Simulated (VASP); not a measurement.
## Ga on the In site in a supercell of InP

Aim: the formation energy and local structure of Ga on the In site in InP. The start is a cell from a database of measured crystal structures.

Program: VASP 6.6.1. Level of theory: PBEsol; plane waves and PAW (In, P), in the first sound run; inputs show where later runs differ. Results are calculated unless marked as measured.

This is a report of a sequence of runs, with most program output left out.

The database entry behind the starting cell differs from later determinations by our own check (0.1 to 0.3 % short, probably kX units), so it need not match the best structure at ambient conditions.

### 1. The host crystal

The structure is cubic, space group F-43m (No. 216). The conventional cell has a = 5.861 Å, b = 5.861 Å, c = 5.861 Å, α = 90.00°, β = 90.00°, γ = 90.00°. Nearest to In lie 4 P at 2.54 Å. P has 4 In at 2.54 Å nearest. Farther neighbours are not listed.

### 2. The host at zero pressure

First cell and atoms are relaxed at a raised cutoff, so that later runs start from this functional's own cell.

Input file INCAR:

```
SYSTEM = InP
PREC = Accurate
ENCUT = 350
EDIFF = 1E-06
NELM = 120
ISMEAR = 0
SIGMA = 0.05
LREAL = .FALSE.
ALGO = Normal
GGA = PS
NBANDS = 10
LORBIT = 11
LWAVE = .FALSE.
LCHARG = .FALSE.
KPAR = 8
LASPH = .TRUE.
IBRION = 2
NSW = 40
ISIF = 3
EDIFFG = -0.02
POTIM = 0.4
```

Input file POSCAR:

```
InP
1.0
    0.0000000000      2.9305000000      2.9305000000
    2.9305000000      0.0000000000      2.9305000000
    2.9305000000      2.9305000000      0.0000000000
In P
1 1
Direct
    0.0000000000      0.0000000000      0.0000000000
    0.7500000000      0.7500000000      0.7500000000
```

Input file KPOINTS:

```
Automatic mesh
0
Gamma
6 6 6
0 0 0
```

PAW data sets: In and P (PBE family, release 64).

Run with:

```
mpirun -np 8 vasp_std
```

Run time: 9.2 s. Hardware: 8 MPI ranks of Intel Xeon Platinum 8259CL at 2.50GHz (Skylake/Cascade Lake), shared host; peak memory 1.4 GiB; 69 s of CPU time.

The gap is read on the k-mesh alone, so it is an upper bound where the band edges lie off the mesh. The PAW data sets were made with PBE, which is usual practice but a small mismatch for other functionals. The data set In keeps the semicore shell frozen, which is cheaper and a little less accurate. The run keeps the 24 symmetry operations of its start, so it cannot find a distortion of lower symmetry.

Relaxation path:

| step | energy less that of the first step (eV) | largest force (eV/Å) | pressure (GPa) | volume (Å³) |
| --- | --- | --- | --- | --- |
| 1 | 0.0000 | 0.0000 | 2.65 | 50.33 |
| 2 | -0.0129 | 0.0000 | -0.80 | 52.80 |
| 3 | -0.0146 | 0.0000 | 0.01 | 52.16 |

| conventional cell, symmetrised | before | after | change |
| --- | --- | --- | --- |
| a (Å) | 5.861 | 5.931 | +1.2 % |
| b (Å) | 5.861 | 5.931 | +1.2 % |
| c (Å) | 5.861 | 5.931 | +1.2 % |
| volume (Å³/atom) | 25.17 | 26.08 | +3.6 % |

Final coordinates:

```xyz
2
Lattice="0.0000 2.9654 2.9654 2.9654 0.0000 2.9654 2.9654 2.9654 0.0000" Properties=species:S:1:pos:R:3 pbc="T T T"
In    0.0000    0.0000    0.0000
P     4.4482    4.4482    4.4482
```

This step gave:

- electronic cycles: 26
- electrons: 8
- free energy (TOTEN): -9.042 eV
- Fermi energy: 3.673 eV
- metallic: no
- gap on the k-mesh: 0.4821 eV
- least direct gap on the k-mesh: 0.4821 eV

The run ended after 3 ionic steps, 0.015 eV below its first step, once forces and stress met EDIFFG = -0.02.

### 3. The supercell without the defect

System of this step: InP. The cell holds 54 atoms: 27 In and 27 P. Its edges and angles: a = 12.581 Å, b = 12.581 Å, c = 12.581 Å, α = 60.0°, β = 60.0°, γ = 60.0°. It derives from InP.

The same cell, mesh and cutoff without the defect give the energy to subtract and, in a gapped host, the band edges to count from, so that most errors cancel.

Input file INCAR:

```
SYSTEM = InP
PREC = Normal
ENCUT = 300
EDIFF = 1E-05
NELM = 120
ISMEAR = 0
SIGMA = 0.05
LREAL = Auto
ALGO = Fast
GGA = PS
NBANDS = 152
LORBIT = 11
LWAVE = .FALSE.
LCHARG = .FALSE.
KPAR = 4
NCORE = 2
LASPH = .TRUE.
```

Input file POSCAR:

```
InP
1.0
    0.0000000000      8.8963177857      8.8963177857
    8.8963177857      0.0000000000      8.8963177857
    8.8963177857      8.8963177857      0.0000000000
In P
27 27
Direct
    0.0000000000      0.0000000000      0.0000000000
    0.0000000000      0.0000000000      0.3333333333
    0.0000000000      0.0000000000      0.6666666667
    0.0000000000      0.3333333333      0.0000000000
    0.0000000000      0.3333333333      0.3333333333
    0.0000000000      0.3333333333      0.6666666667
    0.0000000000      0.6666666667      0.0000000000
    0.0000000000      0.6666666667      0.3333333333
    0.0000000000      0.6666666667      0.6666666667
    0.3333333333      0.0000000000      0.0000000000
    0.3333333333      0.0000000000      0.3333333333
    0.3333333333      0.0000000000      0.6666666667
    0.3333333333      0.3333333333      0.0000000000
    0.3333333333      0.3333333333      0.3333333333
    0.3333333333      0.3333333333      0.6666666667
    0.3333333333      0.6666666667      0.0000000000
    0.3333333333      0.6666666667      0.3333333333
    0.3333333333      0.6666666667      0.6666666667
    0.6666666667      0.0000000000      0.0000000000
    0.6666666667      0.0000000000      0.3333333333
    0.6666666667      0.0000000000      0.6666666667
    0.6666666667      0.3333333333      0.0000000000
    0.6666666667      0.3333333333      0.3333333333
    0.6666666667      0.3333333333      0.6666666667
    0.6666666667      0.6666666667      0.0000000000
    0.6666666667      0.6666666667      0.3333333333
    0.6666666667      0.6666666667      0.6666666667
    0.2500000000      0.2500000000      0.2500000000
    0.2500000000      0.2500000000      0.5833333333
    0.2500000000      0.2500000000      0.9166666667
    0.2500000000      0.5833333333      0.2500000000
    0.2500000000      0.5833333333      0.5833333333
    0.2500000000      0.5833333333      0.9166666667
    0.2500000000      0.9166666667      0.2500000000
    0.2500000000      0.9166666667      0.5833333333
    0.2500000000      0.9166666667      0.9166666667
    0.5833333333      0.2500000000      0.2500000000
    0.5833333333      0.2500000000      0.5833333333
    0.5833333333      0.2500000000      0.9166666667
    0.5833333333      0.5833333333      0.2500000000
    0.5833333333      0.5833333333      0.5833333333
    0.5833333333      0.5833333333      0.9166666667
    0.5833333333      0.9166666667      0.2500000000
    0.5833333333      0.9166666667      0.5833333333
    0.5833333333      0.9166666667      0.9166666667
    0.9166666667      0.2500000000      0.2500000000
    0.9166666667      0.2500000000      0.5833333333
    0.9166666667      0.2500000000      0.9166666667
    0.9166666667      0.5833333333      0.2500000000
    0.9166666667      0.5833333333      0.5833333333
    0.9166666667      0.5833333333      0.9166666667
    0.9166666667      0.9166666667      0.2500000000
    0.9166666667      0.9166666667      0.5833333333
    0.9166666667      0.9166666667      0.9166666667
```

Input file KPOINTS:

```
Automatic mesh
0
Gamma
2 2 2
0 0 0
```

Run with:

```
mpirun -np 8 vasp_std
```

Wall time 80 s (8 MPI ranks); peak memory 2.9 GiB; 10 min of CPU time.

This step gave:

```
electronic cycles   : 19
electrons           : 216
free energy (TOTEN) : -244.1274 eV
Fermi energy        : 3.690 eV
gap on the k-mesh   : 0.4815 eV
```

No direct gap is given, since this cell folds other wave vectors onto the zone centre.

The perfect cell has a gap of 0.48 eV on this mesh, with its valence-band top at 3.454 eV, and only the neutral defect is run.

### 4. Reference Ga

This step: PBEsol; plane waves and PAW (Ga) (VASP 6.6.1).

System of this step: Ga. The structure is orthorhombic, space group Cmce (No. 64). Conventional cell: a = 4.432 Å, b = 7.598 Å, c = 4.556 Å, α = 90.00°, β = 90.00°, γ = 90.00°. Nearest to Ga lie 7 Ga at 2.49 to 2.75 Å.

The reference for Ga is its crystal, relaxed at the cutoff of the large cell.

Input file INCAR:

```
SYSTEM = Ga
PREC = Normal
ENCUT = 300
EDIFF = 1E-05
NELM = 120
ISMEAR = 1
SIGMA = 0.1
LREAL = Auto
ALGO = Fast
GGA = PS
NBANDS = 12
LORBIT = 11
LWAVE = .FALSE.
LCHARG = .FALSE.
KPAR = 8
LASPH = .TRUE.
IBRION = 2
NSW = 25
ISIF = 3
EDIFFG = -0.02
POTIM = 0.4
```

Input file POSCAR:

```
Ga
1.0
    2.2160233304     -3.7989918401      0.0000000000
    2.2160233304      3.7989918401      0.0000000000
    0.0000000000      0.0000000000      4.5555035300
Ga
4
Direct
    0.6556957200      0.3443042800      0.4154013900
    0.8443042800      0.1556957200      0.9154013900
    0.3443042800      0.6556957200      0.5845986100
    0.1556957200      0.8443042800      0.0845986100
```

Input file KPOINTS:

```
Automatic mesh
0
Gamma
7 7 6
0 0 0
```

The projector-augmented-wave data sets are Ga (PBE family, release 64).

Run with:

```
mpirun -np 8 vasp_std
```

Run time: 5.8 s. Hardware: 8 MPI ranks; peak memory 0.98 GiB.

The k-mesh is coarse for a metal. The data set Ga keeps the semicore shell frozen, which is cheaper and a little less accurate. The run keeps the 8 symmetry operations of its start, so it cannot find a distortion of lower symmetry.

Relaxation path:

| step | energy less that of the first step (eV) | largest force (eV/Å) | pressure (GPa) | volume (Å³) |
| --- | --- | --- | --- | --- |
| 1 | 0.0000 | 0.0209 | 0.26 | 76.70 |
| 2 | -0.0004 | 0.0170 | 0.01 | 76.98 |

| conventional cell, symmetrised | before | after | change |
| --- | --- | --- | --- |
| a (Å) | 4.432 | 4.436 | +0.1 % |
| b (Å) | 7.598 | 7.614 | +0.2 % |
| c (Å) | 4.556 | 4.558 | +0.1 % |
| volume (Å³/atom) | 19.18 | 19.24 | +0.4 % |

Final coordinates:

```xyz
4
Lattice="2.2182 -3.8069 0.0000 2.2182 3.8069 0.0000 0.0000 0.0000 4.5580" Properties=species:S:1:pos:R:3 pbc="T T T"
Ga    2.2182   -1.1847    1.8938
Ga    2.2182   -2.6222    4.1728
Ga    2.2182    1.1847    2.6642
Ga    2.2182    2.6222    0.3852
```

This step gave:

```yaml
electronic_cycles: 13
electrons: 12
free_energy_toten: -13.35 eV
energy_at_zero_smearing: -13.35 eV
fermi_energy: 2.349 eV
metallic: yes
```

The run ended after 2 ionic steps, 0.000 eV below its first step, once forces and stress met EDIFFG = -0.02.

Energy at zero smearing: -13.35350 eV.

### 5. Reference In

This step: PBEsol; plane waves and PAW (In) (VASP 6.6.1).

System of this step: In. The structure is tetragonal, space group I4/mmm (No. 139). The conventional cell has a = 3.246 Å, b = 3.246 Å, c = 4.939 Å, α = 90.00°, β = 90.00°, γ = 90.00°. In has 12 In at 3.25 to 3.37 Å nearest.

The reference for In is its crystal, relaxed at the cutoff of the large cell.

INCAR, as its differences from that of step 4:

```diff
@@ -1,2 +1,2 @@
-SYSTEM = Ga
+SYSTEM = In
 PREC = Normal
@@ -10,3 +10,3 @@
 GGA = PS
-NBANDS = 12
+NBANDS = 7
 LORBIT = 11
```

Input file POSCAR:

```
In
1.0
   -1.6228100628      1.6228100628      2.4694200000
    1.6228100628     -1.6228100628      2.4694200000
    1.6228100628      1.6228100628     -2.4694200000
In
1
Direct
    0.0000000000      0.0000000000      0.0000000000
```

Input file KPOINTS:

```
Automatic mesh
0
Gamma
11 11 11
0 0 0
```

PAW data sets: In (PBE family, release 64).

Run with:

```
mpirun -np 8 vasp_std
```

Run time: 11 s. Hardware: 8 MPI ranks; peak memory 0.9 GiB.

This run has no spin polarisation. Its electron count is odd, so without a moment it is a metal by construction. The run keeps the 16 symmetry operations of its start, so it cannot find a distortion of lower symmetry.

Relaxation path:

| step | energy less that of the first step (eV) | largest force (eV/Å) | pressure (GPa) | volume (Å³) |
| --- | --- | --- | --- | --- |
| 1 | 0.0000 | 0.0000 | -0.43 | 26.01 |
| 2 | -0.0005 | 0.0000 | -0.06 | 25.80 |
| 3 | -0.0006 | 0.0000 | 0.08 | 25.71 |
| 4 | -0.0006 | 0.0000 | 0.11 | 25.68 |
| 5 | -0.0009 | 0.0000 | 0.11 | 25.67 |
| 6 | -0.0018 | 0.0000 | 0.14 | 25.65 |
| 7 | -0.0009 | 0.0000 | 0.35 | 25.59 |
| 8 | -0.0019 | 0.0000 | 0.20 | 25.63 |
| 9 | -0.0019 | 0.0000 | 0.16 | 25.64 |
| 10 | -0.0019 | 0.0000 | -0.08 | 25.80 |

| conventional cell, symmetrised | before | after | change |
| --- | --- | --- | --- |
| a (Å) | 3.246 | 3.269 | +0.7 % |
| b (Å) | 3.246 | 3.269 | +0.7 % |
| c (Å) | 4.939 | 4.828 | -2.2 % |
| volume (Å³/atom) | 26.01 | 25.80 | -0.8 % |

The relaxed structure:

```xyz
1
Lattice="-1.6345 1.6345 2.4140 1.6345 -1.6345 2.4140 1.6345 1.6345 -2.4140" Properties=species:S:1:pos:R:3 pbc="T T T"
In    0.0000    0.0000    0.0000
```

Numbers from this step:

```yaml
electronic_cycles: 38
electrons: 3
free_energy_toten: -2.971 eV
energy_at_zero_smearing: -2.971 eV
fermi_energy: 4.965 eV
```

The run ended after 10 ionic steps, 0.002 eV below its first step, once forces and stress met EDIFFG = -0.02.

Energy at zero smearing: -2.97124 eV.

### 6. Reference P

This step: PBEsol; plane waves and PAW (P) (VASP 6.6.1).

System of this step: P. The structure is orthorhombic, space group Cmce (No. 64). The conventional cell has a = 3.295 Å, b = 10.930 Å, c = 4.544 Å, α = 90.00°, β = 90.00°, γ = 90.00°. Nearest to P lie 3 P at 2.20 to 2.25 Å.

P is not exchanged here; its energy serves the host's formation enthalpy.

INCAR, as its differences from that of step 5:

```diff
@@ -1,2 +1,2 @@
-SYSTEM = In
+SYSTEM = P
 PREC = Normal
@@ -5,3 +5,3 @@
 NELM = 120
-ISMEAR = 1
+ISMEAR = 0
 SIGMA = 0.1
@@ -10,3 +10,3 @@
 GGA = PS
-NBANDS = 7
+NBANDS = 16
 LORBIT = 11
```

Input file POSCAR:

```
P
1.0
    1.6477431241     -5.4650377251      0.0000000000
    1.6477431241      5.4650377251      0.0000000000
    0.0000000000      0.0000000000      4.5436355900
P
4
Direct
    0.4041431300      0.5958568700      0.9111848300
    0.5958568700      0.4041431300      0.0888151700
    0.0958568700      0.9041431300      0.4111848300
    0.9041431300      0.0958568700      0.5888151700
```

Input file KPOINTS:

```
Automatic mesh
0
Gamma
8 8 6
0 0 0
```

The projector-augmented-wave data sets are P (PBE family, release 64).

Run with:

```
mpirun -np 8 vasp_std
```

Run time: 55 s. Hardware: 8 MPI ranks; peak memory 1.3 GiB.

After so large a change of volume the plane waves of the start cell no longer fit, so the final stress carries a basis-set error.

The steps of the relaxation (22 of 23):

| step | energy less that of the first step (eV) | largest force (eV/Å) | pressure (GPa) | volume (Å³) |
| --- | --- | --- | --- | --- |
| 1 | 0.0000 | 0.2857 | -0.88 | 81.83 |
| 2 | -0.0150 | 0.2028 | -0.50 | 80.76 |
| 3 | -0.0220 | 0.2335 | 0.10 | 79.16 |
| 4 | -0.0320 | 0.1638 | -0.01 | 78.52 |
| 5 | -0.0498 | 0.0344 | -0.24 | 76.59 |
| 6 | -0.0303 | 0.3614 | -0.41 | 72.78 |
| 7 | -0.0526 | 0.1035 | -0.24 | 75.63 |
| 8 | -0.0657 | 0.0694 | -0.29 | 74.90 |
| 9 | -0.0816 | 0.0429 | -0.31 | 73.43 |
| 10 | -0.0762 | 0.1957 | 0.08 | 70.44 |
| 11 | -0.0852 | 0.0922 | -0.22 | 72.27 |
| 13 | -0.0869 | 0.0626 | 0.17 | 71.46 |
| 14 | -0.0879 | 0.0332 | 0.10 | 71.29 |
| 15 | -0.0887 | 0.0226 | -0.04 | 70.92 |
| 16 | -0.0889 | 0.0165 | 0.07 | 70.87 |
| 17 | -0.0890 | 0.0250 | 0.12 | 70.84 |
| 18 | -0.0891 | 0.0245 | 0.10 | 70.90 |
| 19 | -0.0895 | 0.0226 | 0.03 | 71.07 |
| 20 | -0.0895 | 0.0262 | -0.14 | 71.41 |
| 21 | -0.0896 | 0.0264 | -0.03 | 71.22 |
| 22 | -0.0897 | 0.0282 | 0.10 | 71.24 |
| 23 | -0.0897 | 0.0109 | 0.04 | 71.23 |

| conventional cell, symmetrised | before | after | change |
| --- | --- | --- | --- |
| a (Å) | 3.295 | 3.314 | +0.6 % |
| b (Å) | 10.930 | 10.242 | -6.3 % |
| c (Å) | 4.544 | 4.197 | -7.6 % |
| volume (Å³/atom) | 20.46 | 17.81 | -13.0 % |

The atoms that moved most (Å, as changes of fractional coordinates times the final cell):

| atom | dx | dy | dz | length |
| --- | --- | --- | --- | --- |
| P1 | 0.000 | 0.101 | 0.067 | 0.121 |
| P2 | 0.000 | -0.101 | -0.067 | 0.121 |
| P4 | 0.000 | 0.101 | -0.067 | 0.121 |
| P3 | 0.000 | -0.101 | 0.067 | 0.121 |

The relaxed structure:

```cif
data_structure
_symmetry_space_group_name_H-M 'P 1'
_symmetry_Int_Tables_number 1
_cell_length_a 5.3826
_cell_length_b 5.3826
_cell_length_c 4.1969
_cell_angle_alpha 90.000
_cell_angle_beta 90.000
_cell_angle_gamma 144.141
_cell_volume 71.23
loop_
_atom_site_label
_atom_site_type_symbol
_atom_site_fract_x
_atom_site_fract_y
_atom_site_fract_z
_atom_site_occupancy
P1 P 0.39426 0.60574 0.92713 1
P2 P 0.60574 0.39426 0.07287 1
P3 P 0.10574 0.89426 0.42713 1
P4 P 0.89426 0.10574 0.57287 1
```

Numbers from this step:

| Quantity | Value |
| --- | --- |
| electronic cycles | 134 |
| electrons | 20 |
| free energy (TOTEN) | -23.05 eV |
| energy at zero smearing | -23.05 eV |
| Fermi energy | 7.236 eV |

The run ended after 23 ionic steps, 0.090 eV below its first step, once forces and stress met EDIFFG = -0.02.

Energy at zero smearing: -23.04612 eV.

[end of part 1 of 2]

[Lines on the potential files, build, host, timing and source positions are cut from VASP's logs without a mark.]

[Logs are printed without paths, hosts, clocks, repeated set-up lines and the standing remarks that a program may print on its own settings, such as how far it seeks lower states.]

[Hosts, paths, dates, database ids (printed as entryN), source tags and the programs' standing remarks are cut or masked in the printed files.]

[Runs that stopped without an error message from VASP are left out.]

[In band tables of VASP the shares of atoms and orbitals are scaled to a sum of 1 inside the atoms' spheres.]
